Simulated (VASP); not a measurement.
# A VASP study of P (PBEsol): structure first, properties next, part 6 of 6

How well does PBEsol reproduce what experiment finds for P? The cell is relaxed first, and properties follow on it. The start is a cell from a database of measured crystal structures.

VASP 6.6.1, plane waves and PAW; the level of theory is named at each step.

Still holding for the runs below: The k-mesh is coarse for a metal.

So far. Step 7 (Vibrations at Γ (PBEsol)): The three acoustic modes lie within 1.0 cm⁻¹ of zero, and all others are real. By the characters of their eigenvectors the optical modes sort into (cm⁻¹) Raman active: Bg 179, Bg 217, Ag 361, Bg 407, Bg 417, Ag 445; infrared active: Bu 93, Bu 455; silent: Au 411. B labels carry no number here, since it depends on the setting of the axes. With a centre of inversion no mode is active in both.

## Step 11: Bands along the symmetry lines (TB-mBJ)

This step: TB-mBJ; plane waves and PAW (P) (VASP 6.6.1).

The mesh alone shows little of the dispersion and can miss band extrema, so KPOINTS_OPT adds a path through the symmetry points after the self-consistent cycle. TB-mBJ is a local potential fitted to gaps: it costs far less than a hybrid but gives no energy.

File INCAR:

```
SYSTEM = P
PREC = Accurate
ENCUT = 400
EDIFF = 1E-06
NELM = 150
ISMEAR = 0
SIGMA = 0.05
LREAL = .FALSE.
ALGO = Normal
METAGGA = MBJ
LASPH = .TRUE.
NBANDS = 24
LORBIT = 11
LWAVE = .FALSE.
LCHARG = .FALSE.
KPAR = 4
```

File POSCAR:

```
P
1.0
    3.3284083192      0.0000000000      0.0000000000
    0.0000000000      0.0000000000      4.1979127613
    1.6642041596     -5.1323015581      0.0000000000
P
4
Direct
    0.1050608639      0.0733903978      0.7898782723
    0.3949391361      0.5733903978      0.2101217277
    0.8949391361      0.9266096022      0.2101217277
    0.6050608639      0.4266096022      0.7898782723
```

File KPOINTS:

```
Automatic mesh
0
Gamma
6 5 6
0 0 0
```

File KPOINTS_OPT:

```
Line mode
16
Line-mode
Reciprocal
  0.00000000   0.00000000   0.00000000 GAMMA
  0.55257253   0.00000000   0.27628627 X

  0.55257253   0.00000000   0.27628627 X
  0.50000000   0.00000000   0.00000000 S

  0.50000000   0.00000000   0.00000000 S
  0.50000000   0.50000000   0.00000000 R

  0.50000000   0.50000000   0.00000000 R
  0.55257253   0.50000000   0.27628627 A

  0.55257253   0.50000000   0.27628627 A
  0.00000000   0.50000000   0.00000000 Z

  0.00000000   0.50000000   0.00000000 Z
  0.00000000   0.00000000   0.00000000 GAMMA

  0.00000000   0.00000000   0.00000000 GAMMA
  0.00000000   0.00000000  -0.50000000 Y

  0.00000000   0.00000000  -0.50000000 Y
  0.44742747   0.00000000  -0.27628627 X1

  0.44742747   0.00000000  -0.27628627 X1
  0.44742747   0.50000000  -0.27628627 A1

  0.44742747   0.50000000  -0.27628627 A1
  0.00000000   0.50000000  -0.50000000 T

  0.00000000   0.50000000  -0.50000000 T
  0.00000000   0.00000000  -0.50000000 Y

  0.00000000   0.50000000   0.00000000 Z
  0.00000000   0.50000000  -0.50000000 T
```

The projector-augmented-wave data sets are P (PBE family, release 64).

Command:

```console
$ mpirun -np 4 vasp_std
```

Output:

```text
[banner, memory and clock lines left out]
running    4 mpi-ranks, on    1 nodes
 distrk:  each k-point on    1 cores,    4 groups
 distr:  one band on    1 cores,    1 groups

 POSCAR found type information on POSCAR P
 POSCAR found :  1 types and       4 ions
 [... a notice as in an earlier step ...]

 LDA part: xc-table for (None), standard interpolation
 POSCAR, INCAR and KPOINTS ok, starting setup
 FFT: planning ... GRIDC
 FFT: planning ... GRID_SOFT
 FFT: planning ... GRID
 WAVECAR not read
 entering main loop
       N       E                     dE             d eps       ncg     rms          rms(c)
DAV:   1     0.167101855957E+03    0.16710E+03   -0.67772E+03  1872   0.575E+02
DAV:   2     0.108341920300E+03   -0.58760E+02   -0.56043E+02  2424   0.116E+02
DAV:   3     0.105889088543E+03   -0.24528E+01   -0.24347E+01  2472   0.210E+01
DAV:   4     0.105875853427E+03   -0.13235E-01   -0.13234E-01  2232   0.193E+00
DAV:   5     0.105875770243E+03   -0.83184E-04   -0.83183E-04  2504   0.145E-01    0.133E+01
DAV:   6     0.106986037857E+03    0.11103E+01   -0.64158E+00  2080   0.108E+01    0.565E+00
DAV:   7     0.108057212442E+03    0.10712E+01   -0.11944E+00  1952   0.556E+00    0.357E+00
DAV:   8     0.109008455463E+03    0.95124E+00   -0.31146E-01  1976   0.268E+00    0.112E+00
DAV:   9     0.109354059728E+03    0.34560E+00   -0.14640E-01  2328   0.184E+00    0.965E-01
DAV:  10     0.109604865608E+03    0.25081E+00   -0.19118E-02  2192   0.661E-01    0.539E-01
DAV:  11     0.109741914146E+03    0.13705E+00   -0.79003E-03  2344   0.402E-01    0.157E-01
DAV:  12     0.109727255871E+03   -0.14658E-01   -0.81556E-04  2200   0.143E-01    0.551E-02
DAV:  13     0.109760039721E+03    0.32784E-01   -0.17717E-04  2248   0.681E-02    0.594E-02
DAV:  14     0.109750133501E+03   -0.99062E-02   -0.52201E-05  2296   0.351E-02    0.128E-02
DAV:  15     0.109749918769E+03   -0.21473E-03   -0.23725E-05  2152   0.227E-02    0.142E-02
DAV:  16     0.109748459306E+03   -0.14595E-02   -0.85438E-07  1616   0.483E-03    0.843E-03
DAV:  17     0.109747067721E+03   -0.13916E-02   -0.46222E-07  1184   0.338E-03    0.237E-03
DAV:  18     0.109746984401E+03   -0.83320E-04   -0.25702E-07  1096   0.250E-03    0.231E-03
DAV:  19     0.109746903195E+03   -0.81207E-04   -0.29965E-08  1072   0.916E-04    0.193E-03
DAV:  20     0.109746662793E+03   -0.24040E-03   -0.31595E-08  1008   0.917E-04    0.996E-04
DAV:  21     0.109746555546E+03   -0.10725E-03   -0.17502E-08  1008   0.600E-04    0.577E-04
DAV:  22     0.109746502778E+03   -0.52768E-04   -0.31743E-09  1000   0.313E-04    0.328E-04
DAV:  23     0.109746454202E+03   -0.48577E-04   -0.23213E-09   992   0.235E-04    0.125E-04
DAV:  24     0.109746447179E+03   -0.70230E-05   -0.19435E-09   968   0.227E-04    0.177E-04
DAV:  25     0.109746436506E+03   -0.10673E-04   -0.57555E-10   968   0.128E-04    0.148E-04
DAV:  26     0.109746413646E+03   -0.22860E-04   -0.21985E-10   960   0.683E-05    0.638E-05
DAV:  27     0.109746391285E+03   -0.22361E-04   -0.12440E-10   960   0.564E-05    0.274E-05
DAV:  28     0.109746393186E+03    0.19017E-05   -0.68966E-11   960   0.477E-05    0.140E-05
DAV:  29     0.109746391582E+03   -0.16044E-05   -0.19841E-11   960   0.203E-05    0.732E-06
DAV:  30     0.109746393316E+03    0.17336E-05   -0.13502E-14   960   0.750E-06    0.797E-06
DAV:  31     0.109746392259E+03   -0.10563E-05   -0.12432E-12   952   0.957E-06    0.439E-06
DAV:  32     0.109746392852E+03    0.59278E-06    0.37890E-13   960   0.624E-06
   1 F= 0.10974639E+03 E0= 0.10974639E+03  d E =-.865272E-07
 Start KPOINTS_OPT (optional k-point list driver)
k-point batch [1-39\192]
       N       E                     dE             ncg
DAV:   1     0.257889369367E+04   -0.16216E+05     1872
DAV:   2     0.235675252219E+03   -0.23432E+04     2360
DAV:   3     0.139640086562E+03   -0.96035E+02     2440
DAV:   4     0.139118622636E+03   -0.52146E+00     2264
DAV:   5     0.139115151631E+03   -0.34710E-02     2480
DAV:   6     0.139115117626E+03   -0.34005E-04     2272
DAV:   7     0.139115117278E+03   -0.34816E-06     2160
[...]
k-point batch [157-192\192]
       N       E                     dE             ncg
DAV:   1     0.435291956265E+04   -0.11462E+05     1728
DAV:   2     0.206963587401E+04   -0.22833E+04     2360
DAV:   3     0.196923110173E+04   -0.10040E+03     2192
DAV:   4     0.196865398280E+04   -0.57712E+00     1960
DAV:   5     0.196864992719E+04   -0.40556E-02     2264
DAV:   6     0.196864988579E+04   -0.41401E-04     1992
DAV:   7     0.196864988533E+04   -0.46413E-06     1952
```

Wall time 21 s (4 MPI ranks of Intel Xeon 6975P-C (Granite Rapids), shared host); peak memory 0.79 GiB; 76 s of CPU time.

From OUTCAR (step 11):

```text
   NELECT =      20.0000    total number of electrons

 E-fermi :   7.2513

 k-point     1 :       0.0000    0.0000    0.0000
  band No.  band energies     occupation
    ...
      6       2.7030      2.00000
      7       2.8871      2.00000
      8       4.0410      2.00000
      9       4.1126      2.00000
     10       5.6270      2.00000
     11       8.4720      0.00000
     12       8.7037      0.00000
     13       9.4046      0.00000
     14      10.7340      0.00000
     15      12.8367      0.00000
    ...

  Total       15.8071222     13.4300772     14.1355049      0.0000000     -0.0000000      0.0000000
  in kB      353.1678961    300.0591794    315.8200770      0.0000000     -0.0000000      0.0000000
  external PRESSURE =     323.0157175 kB  Pullay stress =       0.0000000 kB

 POSITION                                       TOTAL-FORCE (eV/Angst)
 -----------------------------------------------------------------------------------
      1.66420     -4.05389      0.30809        -0.000000      0.808364     -0.649709
      1.66420     -1.07841      2.40704         0.000000     -0.808364     -0.649709
      3.32841     -1.07841      3.88983         0.000000     -0.808364      0.649709
      3.32841     -4.05389      1.79087        -0.000000      0.808364      0.649709
 -----------------------------------------------------------------------------------
    total drift:                                0.000000     -0.000000      0.000000

  FREE ENERGIE OF THE ION-ELECTRON SYSTEM (eV)
  ---------------------------------------------------
  free  energy   TOTEN  =       109.7463928521 eV

  energy  without entropy=      109.7463929386  energy(sigma->0) =      109.74639290

[... 9 parts as in an earlier step ...]

[... 8 further parts left out ...]
```

This functional is a potential without an energy, so its energies, forces and stress mean nothing and are not read.

Numbers from this step:

- SCF cycles: 32
- bands: 24
- irreducible k-points: 39
- Fermi energy: 7.251 eV

Electronic bands along the path, in eV, zero at the Fermi level; # counts the bands kept:

| point | #5 | #6 | #7 | #8 | #9 | #10 | #11 | #12 |
| --- | --- | --- | --- | --- | --- | --- | --- | --- |
| Γ | -4.36 | -3.21 | -3.14 | -1.62 | 1.22 | 1.45 | 2.15 | 3.48 |
| 0.53 of the way | -4.42 | -2.89 | -2.85 | -1.63 | 0.95 | 1.82 | 2.05 | 2.51 |
| X | -3.92 | -3.45 | -2.91 | -2.21 | 0.70 | 0.79 | 1.38 | 1.89 |
| 0.47 of the way | -3.69 | -3.41 | -2.97 | -2.38 | 0.66 | 0.86 | 1.49 | 1.53 |
| S | -3.47 | -3.47 | -2.75 | -2.75 | 0.92 | 0.92 | 1.24 | 1.24 |
| 0.47 of the way | -4.48 | -4.48 | -2.47 | -2.47 | 1.68 | 1.68 | 2.78 | 2.78 |
| R | -5.92 | -5.92 | -2.32 | -2.32 | 1.86 | 1.86 | 4.72 | 4.72 |
| 0.53 of the way | -5.34 | -5.34 | -2.36 | -2.36 | 2.08 | 2.08 | 4.61 | 4.61 |
| A | -4.95 | -4.95 | -2.31 | -2.31 | 2.24 | 2.24 | 4.22 | 4.22 |
| 0.47 of the way | -4.79 | -4.79 | -3.16 | -3.16 | 3.34 | 3.34 | 4.31 | 4.31 |
| Z | -3.60 | -3.60 | -1.19 | -1.19 | 1.59 | 1.59 | 2.39 | 2.39 |
| 0.53 of the way | -4.07 | -3.17 | -2.86 | -1.23 | 1.64 | 1.68 | 2.63 | 2.90 |
| Γ | -4.36 | -3.21 | -3.14 | -1.62 | 1.22 | 1.45 | 2.15 | 3.48 |
| 0.47 of the way | -4.67 | -3.15 | -2.94 | -0.80 | 1.11 | 1.27 | 2.47 | 3.34 |
| Y | -4.80 | -2.72 | -2.03 | -0.14 | 0.18 | 0.88 | 2.62 | 3.20 |
| 0.47 of the way | -5.48 | -3.85 | -1.79 | -0.84 | 0.34 | 1.13 | 3.23 | 4.06 |
| X1 | -3.92 | -3.45 | -2.91 | -2.21 | 0.70 | 0.79 | 1.38 | 1.89 |
| 0.47 of the way | -4.95 | -4.06 | -2.42 | -1.96 | 0.89 | 2.03 | 2.67 | 2.91 |
| A1 | -4.95 | -4.95 | -2.31 | -2.31 | 2.24 | 2.24 | 4.22 | 4.22 |
| 0.47 of the way | -3.08 | -3.08 | -1.45 | -1.45 | 1.69 | 1.69 | 3.46 | 3.46 |
| T | -2.82 | -2.82 | -1.45 | -1.45 | 1.49 | 1.49 | 2.83 | 2.83 |
| 0.47 of the way | -3.87 | -2.97 | -1.13 | -0.71 | 0.66 | 1.65 | 1.91 | 2.62 |
| Y | -4.80 | -2.72 | -2.03 | -0.14 | 0.18 | 0.88 | 2.62 | 3.20 |
| jump to Z | -3.60 | -3.60 | -1.19 | -1.19 | 1.59 | 1.59 | 2.39 | 2.39 |
| 0.47 of the way | -3.63 | -3.63 | -1.27 | -1.27 | 1.68 | 1.68 | 2.60 | 2.60 |
| T | -2.82 | -2.82 | -1.45 | -1.45 | 1.49 | 1.49 | 2.83 | 2.83 |

There is no gap at this level; the bands overlap by 0.09 eV.

## Step 12: Relaxing the atoms (PBEsol), changed input

This step: PBEsol; plane waves and PAW (P) (VASP 6.6.1).

This run is made with a changed input; what comes of it follows.

File INCAR:

```
SYSTEM = P
PREC = Normal
ENCUT = 180
EDIFF = 1E-06
NELM = 59
ISMEAR = 0
SIGMA = 0.05
LREAL = .FALSE.
ALGO = Normal
GGA = PS
NBANDS = 16
LORBIT = 11
LWAVE = .FALSE.
LCHARG = .FALSE.
KPAR = 4
IBRION = 2
NSW = 30
ISIF = 2
EDIFFG = -0.01
```

POSCAR is that of step 11.

KPOINTS is that of step 11.

Command:

```console
$ mpirun -np 4 vasp_std
```

Output:

```text
[... set-up lines as in an earlier step ...]
 entering main loop
       N       E                     dE             d eps       ncg     rms          rms(c)
DAV:   1     0.182047256614E+02    0.18205E+02   -0.43594E+03  1256   0.448E+02
DAV:   2    -0.218279859534E+02   -0.40033E+02   -0.38785E+02  1728   0.107E+02
DAV:   3    -0.229934531587E+02   -0.11655E+01   -0.11620E+01  1552   0.196E+01
DAV:   4    -0.230011839056E+02   -0.77307E-02   -0.77298E-02  1648   0.185E+00
DAV:   5    -0.230012774843E+02   -0.93579E-04   -0.93577E-04  1592   0.175E-01    0.154E+01
DAV:   6    -0.228679996825E+02    0.13328E+00   -0.49447E-02  1488   0.125E+00    0.904E+00
DAV:   7    -0.228050883890E+02    0.62911E-01   -0.88166E-02  1528   0.167E+00    0.262E-01
DAV:   8    -0.228046686632E+02    0.41973E-03   -0.74679E-03  1424   0.534E-01    0.152E-01
DAV:   9    -0.228046849871E+02   -0.16324E-04   -0.27336E-04  1720   0.983E-02    0.792E-02
DAV:  10    -0.228046773843E+02    0.76028E-05   -0.52254E-05  1560   0.385E-02    0.217E-02
DAV:  11    -0.228046782544E+02   -0.87008E-06   -0.44000E-06  1528   0.137E-02
   1 F= -.22804678E+02 E0= -.22804336E+02  d E =-.228047E+02
 curvature:   0.00 expect dE= 0.000E+00 dE for cont linesearch  0.000E+00
 trial: gam= 0.00000 g(F)=  0.848E-03 g(S)=  0.000E+00 ort = 0.000E+00 (trialstep = 0.100E+01)
 search vector abs. value=  0.848E-03
 bond charge predicted
       N       E                     dE             d eps       ncg     rms          rms(c)
DAV:   1    -0.228050387420E+02   -0.36136E-03   -0.22316E-02  1384   0.780E-01    0.986E-02
DAV:   2    -0.228051389221E+02   -0.10018E-03   -0.12134E-03  1648   0.188E-01    0.408E-02
DAV:   3    -0.228051351290E+02    0.37930E-05   -0.92484E-06  1496   0.201E-02    0.265E-02
DAV:   4    -0.228051329009E+02    0.22281E-05   -0.44459E-06  1544   0.117E-02    0.280E-03
DAV:   5    -0.228051329441E+02   -0.43187E-07   -0.62958E-07   696   0.490E-03
   2 F= -.22805133E+02 E0= -.22804802E+02  d E =-.454690E-03
[...]
3 F= -.22805136E+02 E0= -.22804805E+02  d E =-.457617E-03
 curvature:  -0.54 expect dE=-0.195E-04 dE for cont linesearch -0.350E-08
 trial: gam= 0.03965 g(F)=  0.360E-04 g(S)=  0.000E+00 ort = 0.234E-05 (trialstep = 0.102E+01)
 search vector abs. value=  0.375E-04
 bond charge predicted
       N       E                     dE             d eps       ncg     rms          rms(c)
DAV:   1    -0.228051507237E+02   -0.15496E-04   -0.12212E-03  1272   0.182E-01    0.300E-02
DAV:   2    -0.228051565276E+02   -0.58039E-05   -0.64253E-05  1720   0.451E-02    0.694E-03
DAV:   3    -0.228051559892E+02    0.53836E-06   -0.69338E-07   904   0.593E-03
   4 F= -.22805156E+02 E0= -.22804826E+02  d E =-.201176E-04
 trial-energy change:   -0.000020  1 .order   -0.000021   -0.000037   -0.000005
 step:   1.1683(harm=  1.1683)  dis= 0.00078  next Energy=   -22.805157 (dE=-0.211E-04)
 reached required accuracy - stopping structural energy minimisation
```

Wall time 1.6 s (4 MPI ranks); peak memory 0.39 GiB.

OUTCAR, selected parts (step 12):

```text
   ENCUT  =  180.0 eV  13.23 Ry    3.64 a.u.   3.64  4.59  5.90*2*pi/ulx,y,z

   NELECT =      20.0000    total number of electrons

 E-fermi :   7.1367

 k-point     1 :       0.0000    0.0000    0.0000
  band No.  band energies     occupation
    ...
      6       2.8733      2.00000
      7       3.1227      2.00000
      8       4.3279      2.00000
      9       4.6029      2.00000
     10       5.8426      2.00000
     11       8.2258      0.00000
     12       8.3874      0.00000
     13       9.1001      0.00000
     14      10.5453      0.00000
     15      12.6433      0.00000
    ...

  Total       -1.0726632     -1.3685641     -1.3653685      0.0000000      0.0000000      0.0000000
  in kB      -23.9657926    -30.5769063    -30.5055104      0.0000000      0.0000000      0.0000000
  external PRESSURE =     -28.3494031 kB  Pullay stress =       0.0000000 kB

 POSITION                                       TOTAL-FORCE (eV/Angst)
 -----------------------------------------------------------------------------------
      1.66420     -4.05198      0.30496         0.000000      0.001695      0.000417
      1.66420     -1.08032      2.40392         0.000000     -0.001695      0.000417
      3.32841     -1.08032      3.89295         0.000000     -0.001695     -0.000417
      3.32841     -4.05198      1.79400         0.000000      0.001695     -0.000417
 -----------------------------------------------------------------------------------
    total drift:                                0.000000     -0.000000      0.000000

  FREE ENERGIE OF THE ION-ELECTRON SYSTEM (eV)
  ---------------------------------------------------
  free  energy   TOTEN  =       -22.8051559892 eV

  energy  without entropy=      -22.8044963122  energy(sigma->0) =      -22.80482615

[... 7 parts as in an earlier step ...]

[... 10 further parts left out ...]
```

CONTCAR:

```
P
   1.00000000000000
     3.3284083191999998    0.0000000000000000    0.0000000000000000
     0.0000000000000000    0.0000000000000000    4.1979127612999996
     1.6642041595999999   -5.1323015581000000    0.0000000000000000
  P
     4
Direct
     0.1052473138264887    0.0726456813325994    0.7895053724470243
     0.3947526861735113    0.5726456813325994    0.2104946275529756
     0.8947526861735113    0.9273543186674006    0.2104946275529756
     0.6052473138264887    0.4273543186674006    0.7895053724470243
```

The run converged, but on settings that are not sound, so its numbers are not to be trusted.

The fault in the input: cutoff too low (ENCUT = 180 and PREC = "Normal"). Raise ENCUT.

## Step 13: Summary of results

| Quantity | Value |
| --- | --- |
| relaxed volume | 17.93 Å³/atom |
| relaxed conventional cell a, b, c | 3.328, 10.265, 4.198 Å |
| space group after relaxing, within 0.02 Å | Cmce (No. 64) |
| band gap | none, a metal |
| DOS at the Fermi level | 0.0161 states/eV/cell |
| highest zone-centre mode | 455 cm⁻¹ |
| band gap (HSE06) | none; bands overlap by 0.04 eV |
| band gap (TB-mBJ) | none; bands overlap by 0.09 eV |

**Reading.** With PBEsol, P relaxes to 17.93 Å³/atom in space group Cmce (held by the symmetry of the run) and comes out as a metal. Against the listed cell the volume lies -5.8 % (a +0.4 %, b -2.1 %, c -4.1 %). Band structure (PBEsol): Of the bands kept, 2 cross the Fermi level on this path. Vibrations at Γ (PBEsol): The highest mode in this list at Γ lies at 454.8 cm⁻¹. Band structure (HSE06): Of the bands kept, 1 crosses the Fermi level on this path. Bands along the symmetry lines (TB-mBJ): Of the bands kept, 2 cross the Fermi level on this path. The other levels ran on the cell relaxed with PBEsol, and without spin-orbit coupling unless named. Experiment finds a gap of 0.28 eV (pmc:9106664), which PBEsol misses altogether here. Modes at Γ alone can't show that the crystal is stable at other wave vectors. The bonds form layers, and without a dispersion term the spacing between them, and what depends on it, is unreliable. No search among competing phases was made, and a listed structure need not be the one stable at ambient conditions. All values are for a static lattice at zero temperature.

Calculation against experiment:

```
                quantity  measured           PBEsol
  lattice constant a (Å)    3.3164   3.328 (+0.4 %)
  lattice constant b (Å)    10.484  10.265 (-2.1 %)
  lattice constant c (Å)     4.379   4.198 (-4.1 %)
Raman mode, A_g^1 (cm⁻¹)       361     361 (-0.0 %)
Raman mode, A_g^2 (cm⁻¹)       466     445 (-4.5 %)
```

Measured values from arxiv:1406.7275 (2014) and pmc:6362402 (2019).

How well it matches: The lattice constant a is off by +0.4 %: good agreement. The lattice constant b is off by -2.1 %: a clear miss. The lattice constant c is off by -4.1 %: a clear miss. The Raman mode matches within 0.05 %: good agreement. The Raman mode is off by -4.5 %: fair agreement. The grades are ours: good and fair within 0.7 and 1.5 % for the lattice constant a, 0.7 and 1.5 % for the lattice constant b, 0.8 and 2 % for the lattice constant c and 3 and 7 % for the Raman mode. 1 further measured lines are left out: they lack a usable label, or no computed mode of their label or degeneracy could be paired (by label, or within 15 % without labels). Zero-point motion and thermal expansion are not in the computed lattice constants and Raman mode.

[Lines on the potential files, build, host, timing and source positions are cut from VASP's logs without a mark.]

[Logs are printed without paths, hosts, clocks, repeated set-up lines and the standing remarks that a program may print on its own settings, such as how far it seeks lower states.]

[Hosts, paths, dates, database ids (printed as entryN), source tags and the programs' standing remarks are cut or masked in the printed files.]

[A measured line is paired with the nearest computed mode of its activity, which favours agreement.]

[In band tables of VASP the shares of atoms and orbitals are scaled to a sum of 1 inside the atoms' spheres.]
